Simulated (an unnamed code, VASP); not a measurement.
# I2O5 (P2_1/c) in two plane-wave programs, part 2 of 3

Aim: how closely do two programs agree when they are given the same cell, functional and k mesh? Of the first pair: The structure shown is the start of the unnamed-code relaxation below; VASP solves that cell, so the two are compared at the walk's first step.

VASP 6.6.1 and the unnamed code.

So far: The starting structure; the unnamed code: relaxation, LDA.

## (3) VASP: single point, LDA, start cell, pair 1

Level of this step: LDA; plane waves and PAW (I, O) (VASP).

The same cell, functional (in two slightly different forms), mesh and smearing now go to VASP, with its own data sets.

Lines of VASP's logs that name or quote its potential files are left out.

File INCAR:

```
SYSTEM = I2O5
PREC = Accurate
ENCUT = 520
EDIFF = 1E-06
NELM = 120
ISMEAR = -1
SIGMA = 0.01
LREAL = .FALSE.
ALGO = Normal
GGA = PW92
NBANDS = 108
LORBIT = 11
LWAVE = .FALSE.
LCHARG = .FALSE.
ISIF = 2
LASPH = .TRUE.
GGA_COMPAT = .FALSE.
EFERMI = MIDGAP
KPAR = 4
```

File POSCAR:

```
I2O5
1.0
   10.9561230000      0.0000000000      0.0000000000
    0.0000000000      5.0292530000      0.0000000000
   -2.4307220000      0.0000000000      7.7985120000
I O
8 20
Direct
    0.3738832830      0.8262439273      0.6573164214
    0.6261167170      0.3262439273      0.8426835786
    0.6261167170      0.1737560727      0.3426835786
    0.3738832830      0.6737560727      0.1573164214
    0.1259508364      0.3768749057      0.7158275835
    0.8740491636      0.8768749057      0.7841724165
    0.8740491636      0.6231250943      0.2841724165
    0.1259508364      0.1231250943      0.2158275835
    0.2498037648      0.5332447483      0.6229172950
    0.7501962352      0.0332447483      0.8770827050
    0.7501962352      0.4667552517      0.3770827050
    0.2498037648      0.9667552517      0.1229172950
    0.3095724098      0.0110599924      0.7976853790
    0.6904275902      0.5110599924      0.7023146210
    0.6904275902      0.9889400076      0.2023146210
    0.3095724098      0.4889400076      0.2976853790
    0.0136603062      0.8471853573      0.1550925997
    0.9863396938      0.3471853573      0.3449074003
    0.9863396938      0.1528146427      0.8449074003
    0.0136603062      0.6528146427      0.6550925997
    0.1955187025      0.0380945242      0.4360124085
    0.8044812975      0.5380945242      0.0639875915
    0.8044812975      0.9619054758      0.5639875915
    0.1955187025      0.4619054758      0.9360124085
    0.4910084251      0.8509534120      0.3354566871
    0.5089915749      0.3509534120      0.1645433129
    0.5089915749      0.1490465880      0.6645433129
    0.4910084251      0.6490465880      0.8354566871
```

File KPOINTS:

```
Automatic mesh
0
Gamma
3 5 4
0 0 0
```

Potentials, in the order of the species: I and O (LDA family, release 64).

On the command line:

```bash
$ mpirun -np 4 vasp_std
```

Numbers of over 12 decimals in the logs are rounded to 6 here.

Log:

```text
[banner, memory and clock lines left out]
running    4 mpi-ranks, on    1 nodes
 distrk:  each k-point on    1 cores,    4 groups
 distr:  one band on    1 cores,    1 groups

 POSCAR found type information on POSCAR I O
 POSCAR found :  2 types and      28 ions
|                                                                             |
|               ----> ADVICE to this user running VASP <----                  |
|                                                                             |
|     You have a (more or less) 'large supercell' and for larger cells it     |
|     might be more efficient to use real-space projection operators.         |
|     Therefore, try LREAL= Auto in the INCAR file.                           |
|     Mind: For very accurate calculation, you might also keep the            |
|     reciprocal projection scheme (i.e. LREAL=.FALSE.).                      |
|                                                                             |

|                                                                             |
|               ----> ADVICE to this user running VASP <----                  |
|                                                                             |
|     You enforced a specific xc type in the INCAR file but a different       |
|     [... a line on the potential file left out ...]
|     I HOPE YOU KNOW WHAT YOU ARE DOING!                                     |
|                                                                             |

 LDA part: xc-table for (Slater(with rela. corr.)+PW92), standard interpolation
 POSCAR, INCAR and KPOINTS ok, starting setup
 FFT: planning ... GRIDC
 FFT: planning ... GRID_SOFT
 FFT: planning ... GRID
 WAVECAR not read
 entering main loop
       N       E                     dE             d eps       ncg     rms          rms(c)
DAV:   1     0.123788668764E+04    0.12379E+04   -0.89631E+04  4544   0.150E+03
DAV:   2    -0.684382522995E+02   -0.13063E+04   -0.12590E+04  5684   0.323E+02
DAV:   3    -0.178476384561E+03   -0.11004E+03   -0.10842E+03  5208   0.988E+01
DAV:   4    -0.181562071896E+03   -0.30857E+01   -0.30645E+01  5800   0.159E+01
DAV:   5    -0.181641850724E+03   -0.79779E-01   -0.79624E-01  5592   0.257E+00    0.953E+01
DAV:   6    -0.140191615055E+03    0.41450E+02   -0.17833E+02  4716   0.429E+01    0.422E+01
DAV:   7    -0.139666545942E+03    0.52507E+00   -0.21965E+01  5200   0.139E+01    0.408E+01
DAV:   8    -0.139493195735E+03    0.17335E+00   -0.95512E-01  5584   0.324E+00    0.310E+01
DAV:   9    -0.139446993439E+03    0.46202E-01   -0.79962E-01  6040   0.373E+00    0.518E+00
DAV:  10    -0.139359327023E+03    0.87666E-01   -0.19424E-01  6104   0.204E+00    0.643E+00
DAV:  11    -0.139351445759E+03    0.78813E-02   -0.69972E-02  5136   0.854E-01    0.183E+00
DAV:  12    -0.139350465276E+03    0.98048E-03   -0.55139E-03  6048   0.327E-01    0.136E+00
DAV:  13    -0.139349637618E+03    0.82766E-03   -0.24170E-03  5056   0.146E-01    0.521E-01
DAV:  14    -0.139349399134E+03    0.23848E-03   -0.74674E-04  5384   0.986E-02    0.598E-01
DAV:  15    -0.139349383723E+03    0.15412E-04   -0.87970E-05  5480   0.309E-02    0.265E-01
DAV:  16    -0.139349368475E+03    0.15247E-04   -0.59176E-05  5120   0.267E-02    0.142E-01
DAV:  17    -0.139349367024E+03    0.14510E-05   -0.14055E-05  5992   0.150E-02    0.546E-02
DAV:  18    -0.139349367128E+03   -0.10337E-06   -0.17986E-06  3360   0.465E-03
   1 F= -.13934937E+03 E0= -.13934937E+03  d E =0.000000E+00
```

From OUTCAR (step 3):

```text
ion  position               nearest neighbor table
   1  0.374  0.826  0.657-  13 1.78  28 1.86   9 1.97  27 2.19  21 2.47
   2  0.626  0.326  0.843-  14 1.78  27 1.86  10 1.97  28 2.19  22 2.47
   3  0.626  0.174  0.343-  15 1.78  26 1.86  11 1.97  25 2.19  23 2.47
   4  0.374  0.674  0.157-  16 1.78  25 1.86  12 1.97  26 2.19  24 2.47
   5  0.126  0.377  0.716-  24 1.78  20 1.82   9 1.91  19 2.38  13 2.66
   6  0.874  0.877  0.784-  23 1.78  19 1.82  10 1.91  20 2.38  14 2.66
   7  0.874  0.623  0.284-  22 1.78  18 1.82  11 1.91  17 2.38  15 2.66
   8  0.126  0.123  0.216-  21 1.78  17 1.82  12 1.91  18 2.38  16 2.66
   9  0.250  0.533  0.623-   5 1.91   1 1.97
  10  0.750  0.033  0.877-   6 1.91   2 1.97
  11  0.750  0.467  0.377-   7 1.91   3 1.97
  12  0.250  0.967  0.123-   8 1.91   4 1.97
  13  0.310  0.011  0.798-   1 1.78   5 2.66
  14  0.690  0.511  0.702-   2 1.78   6 2.66
  15  0.690  0.989  0.202-   3 1.78   7 2.66
  16  0.310  0.489  0.298-   4 1.78   8 2.66
  17  0.014  0.847  0.155-   8 1.82   7 2.38
  18  0.986  0.347  0.345-   7 1.82   8 2.38
  19  0.986  0.153  0.845-   6 1.82   5 2.38
  20  0.014  0.653  0.655-   5 1.82   6 2.38
  21  0.196  0.038  0.436-   8 1.78   1 2.47
  22  0.804  0.538  0.064-   7 1.78   2 2.47
  23  0.804  0.962  0.564-   6 1.78   3 2.47
  24  0.196  0.462  0.936-   5 1.78   4 2.47
  25  0.491  0.851  0.335-   4 1.86   3 2.19
  26  0.509  0.351  0.165-   3 1.86   4 2.19
  27  0.509  0.149  0.665-   2 1.86   1 2.19
  28  0.491  0.649  0.835-   1 1.86   2 2.19

  LATTYP: Found a simple monoclinic cell.
 ALAT       =     8.1685493728
 B/A-ratio  =     0.6156849608
 C/A-ratio  =     1.3412568744
 COS(beta)  =    -0.2975708279

 Subroutine GETGRP returns: Found  4 space group operations
 (whereof  2 operations were pure point group operations)

The static configuration has the point symmetry S_2 .
 The point group associated with its full space group is C_2h.

 Found     21 irreducible k-points:

   k-points           NKPTS =     21   k-points in BZ     NKDIM =     21   number of bands    NBANDS=    108

   dimension x,y,z NGX =    84 NGY =   40 NGZ =   64
   dimension x,y,z NGXF=   168 NGYF=   80 NGZF=  128

   ENCUT  =  520.0 eV  38.22 Ry    6.18 a.u.  20.37  9.35 15.19*2*pi/ulx,y,z

   NELECT =     176.0000    total number of electrons

 k-points in reciprocal lattice and weights: Automatic mesh
   0.00000000  0.00000000  0.00000000       0.017
   0.33333333  0.00000000  0.00000000       0.033
   0.00000000  0.20000000  0.00000000       0.033
   0.33333333  0.20000000  0.00000000       0.067
   0.00000000  0.40000000  0.00000000       0.033
   0.33333333  0.40000000  0.00000000       0.067
   0.00000000  0.00000000  0.25000000       0.033
   0.33333333  0.00000000  0.25000000       0.033
  -0.33333333  0.00000000  0.25000000       0.033
[...]
0.00000000  0.40000000  0.50000000       0.033
   0.33333333  0.40000000  0.50000000       0.067

 average (electrostatic) potential at core
       1 -95.6245       2 -95.6245       3 -95.6245       4 -95.6245       5 -95.5249
       6 -95.5249       7 -95.5249       8 -95.5249       9 -72.3626      10 -72.3626
      11 -72.3626      12 -72.3626      13 -71.8052      14 -71.8052      15 -71.8052
      16 -71.8052      17 -71.9320      18 -71.9320      19 -71.9320      20 -71.9320
      21 -71.8144      22 -71.8144      23 -71.8144      24 -71.8144      25 -72.2145
      26 -72.2145      27 -72.2145      28 -72.2145

 E-fermi :   4.2515

 k-point     1 :       0.0000    0.0000    0.0000
  band No.  band energies     occupation
    ...
     84       2.5829      2.00000
     85       2.6975      2.00000
     86       2.6997      2.00000
     87       2.7455      2.00000
     88       2.8577      2.00000
     89       5.7918      0.00000
     90       6.1166      0.00000
     91       6.4237      0.00000
     92       6.5858      0.00000
     93       6.6882      0.00000
    ...

 k-point     2 :       0.3333    0.0000    0.0000
  band No.  band energies     occupation
    ...
     84       2.6256      2.00000
     85       2.7046      2.00000
     86       2.7254      2.00000
     87       2.7522      2.00000
     88       2.8240      2.00000
     89       5.9124      0.00000
     90       5.9347      0.00000
     91       6.3318      0.00000
     92       6.4896      0.00000
     93       6.6482      0.00000
    ...

 k-point     3 :       0.0000    0.2000    0.0000
  band No.  band energies     occupation
    ...
     84       2.5216      2.00000
     85       2.5420      2.00000
     86       2.6455      2.00000
     87       2.6493      2.00000
     88       2.8459      2.00000
     89       5.8423      0.00000
     90       6.0051      0.00000
     91       6.2138      0.00000
     92       6.6029      0.00000
     93       6.7259      0.00000
    ...

  Total       -6.6048168     -5.3752705     -6.4187123      0.0000000      0.0000000     -0.0807591
  in kB      -24.6263038    -20.0418949    -23.9324063      0.0000000      0.0000000     -0.3011131
  external PRESSURE =     -22.8668683 kB  Pullay stress =       0.0000000 kB

  energy-cutoff  :      520.00
  volume of cell :      429.71
      direct lattice vectors                 reciprocal lattice vectors
    10.956123000  0.000000000  0.000000000     0.091273163  0.000000000  0.028448977
     0.000000000  5.029253000  0.000000000     0.000000000  0.198836686  0.000000000
    -2.430722000  0.000000000  7.798512000     0.000000000  0.000000000  0.128229590

 POSITION                                       TOTAL-FORCE (eV/Angst)
 -----------------------------------------------------------------------------------
      2.49856      4.15539      5.12609        -0.062416      0.184906     -0.222687
      4.81148      1.64076      6.57168         0.062416      0.184906      0.222687
      6.02684      0.87386      2.67242         0.062416     -0.184906      0.222687
      3.71392      3.38849      1.22683        -0.062416     -0.184906     -0.222687
     -0.36004      1.89540      5.58239         0.025189     -0.270151     -0.021819
      7.67008      4.41003      6.11538        -0.025189     -0.270151      0.021819
      8.88545      3.13385      2.21612        -0.025189      0.270151      0.021819
      0.85532      0.61923      1.68313         0.025189      0.270151     -0.021819
      1.22274      2.68182      4.85783         0.070814      0.012528     -0.054128
      6.08730      0.16720      6.83994        -0.070814      0.012528      0.054128
      7.30266      2.34743      2.94068        -0.070814     -0.012528      0.054128
      2.43810      4.86206      0.95857         0.070814     -0.012528     -0.054128
      1.45276      0.05562      6.22076        -0.123610      0.088224      0.023704
      5.85728      2.57025      5.47701         0.123610      0.088224     -0.023704
      7.07264      4.97363      1.57775         0.123610     -0.088224     -0.023704
      2.66812      2.45900      2.32150        -0.123610     -0.088224      0.023704
     -0.22732      4.26071      1.20949        -0.228474     -0.135887     -0.015920
      9.96808      1.74608      2.68976         0.228474     -0.135887      0.015920
      8.75272      0.76854      6.58902         0.228474      0.135887      0.015920
     -1.44268      3.28317      5.10875        -0.228474      0.135887     -0.015920
      1.08230      0.19159      3.40025         0.075744     -0.036428      0.250260
      8.65846      2.70621      0.49901        -0.075744     -0.036428     -0.250260
      7.44310      4.83767      4.39826        -0.075744      0.036428     -0.250260
     -0.13306      2.32304      7.29950         0.075744      0.036428      0.250260
      4.56415      4.27966      2.61606         0.070888      0.137108      0.072423
      5.17662      1.76503      1.28319        -0.070888      0.137108     -0.072423
      3.96125      0.74959      5.18245        -0.070888     -0.137108     -0.072423
      3.34879      3.26422      6.51532         0.070888     -0.137108      0.072423
 -----------------------------------------------------------------------------------
    total drift:                               -0.000000     -0.000000      0.000000

  FREE ENERGIE OF THE ION-ELECTRON SYSTEM (eV)
  ---------------------------------------------------
  free  energy   TOTEN  =      -139.3493671278 eV

  energy  without entropy=     -139.3493671278  energy(sigma->0) =     -139.34936713

 total charge
# of ion       s       p       d       tot
------------------------------------------
    1        1.588   2.102   0.420   4.111
    2        1.588   2.102   0.420   4.111
    3        1.588   2.102   0.420   4.111
    4        1.588   2.102   0.420   4.111
    5        1.580   2.132   0.426   4.138
    6        1.580   2.132   0.426   4.138
    7        1.580   2.132   0.426   4.138
    8        1.580   2.132   0.426   4.138
    9        1.580   3.453   0.000   5.033
   10        1.580   3.453   0.000   5.033
   11        1.580   3.453   0.000   5.033
   12        1.580   3.453   0.000   5.033
   13        1.590   3.394   0.000   4.984
   14        1.590   3.394   0.000   4.984
   15        1.590   3.394   0.000   4.984
   16        1.590   3.394   0.000   4.984
   17        1.583   3.408   0.000   4.992
   18        1.583   3.408   0.000   4.992
   19        1.583   3.408   0.000   4.992
   20        1.583   3.408   0.000   4.992
   21        1.584   3.420   0.000   5.003
   22        1.584   3.420   0.000   5.003
   23        1.584   3.420   0.000   5.003
   24        1.584   3.420   0.000   5.003
   25        1.583   3.415   0.000   4.998
   26        1.583   3.415   0.000   4.998
   27        1.583   3.415   0.000   4.998
   28        1.583   3.415   0.000   4.998
--------------------------------------------------
tot         44.352  85.300   3.383 133.034

[... 3 further parts left out ...]
```

The run ends at a pressure of -2.29 GPa, with forces up to 0.30 eV/Å.

## (4) Comparison

Known differences besides the potentials themselves: the data sets hold 256 valence electrons in the unnamed code (on its default PAW (the set named soft_2) files) and 176 in VASP; the cutoff is 420 eV in the unnamed code and 520 eV in VASP; VASP's log shows a relativistic correction to its local exchange, the unnamed code's none. Total energies have different zeros and are not compared.

Forces on 10 of the 28 atoms, those with the largest forces and the largest differences (eV/Å; atoms numbered as in POSCAR):

```csv
atom,"unnamed code x, y, z","VASP x, y, z"
I6,"-0.008, -0.378, 0.084","-0.025, -0.270, 0.022"
I7,"-0.008, 0.378, 0.084","-0.025, 0.270, 0.022"
I8,"0.008, 0.378, -0.084","0.025, 0.270, -0.022"
O13,"-0.210, 0.172, 0.107","-0.124, 0.088, 0.024"
O14,"0.210, 0.172, -0.107","0.124, 0.088, -0.024"
O15,"0.210, -0.172, -0.107","0.124, -0.088, -0.024"
O21,"0.082, -0.045, 0.389","0.076, -0.036, 0.250"
O22,"-0.082, -0.045, -0.389","-0.076, -0.036, -0.250"
O23,"-0.082, 0.045, -0.389","-0.076, 0.036, -0.250"
O24,"0.082, 0.045, 0.389","0.076, 0.036, 0.250"
```

The forces differ by 71 meV/Å r.m.s., which is 54.3 % of the r.m.s. force of 0.132 eV/Å (both taken over all components).

## (5) the unnamed code: relaxation, LDA

This run makes the geometry at which the two programs are then compared. The cell compared in this pair holds 388.25 Å³, against 429.71 Å³ for the pair before.

The structure compared here is the end of the unnamed-code relaxation.

This is the run of step 2 again, met here at its other cell.

(Continued in part 3 of 3.)

[Lines on the potential files, build, host, timing and source positions are cut from VASP's logs without a mark.]

[Logs are printed without paths, hosts, clocks, repeated set-up lines and the standing remarks that a program may print on its own settings, such as how far it seeks lower states.]

[Hosts, paths, dates, database ids (printed as entryN), source tags and the programs' standing remarks are cut or masked in the printed files.]

[VASP runs that did not converge can be left out without a line of their own.]
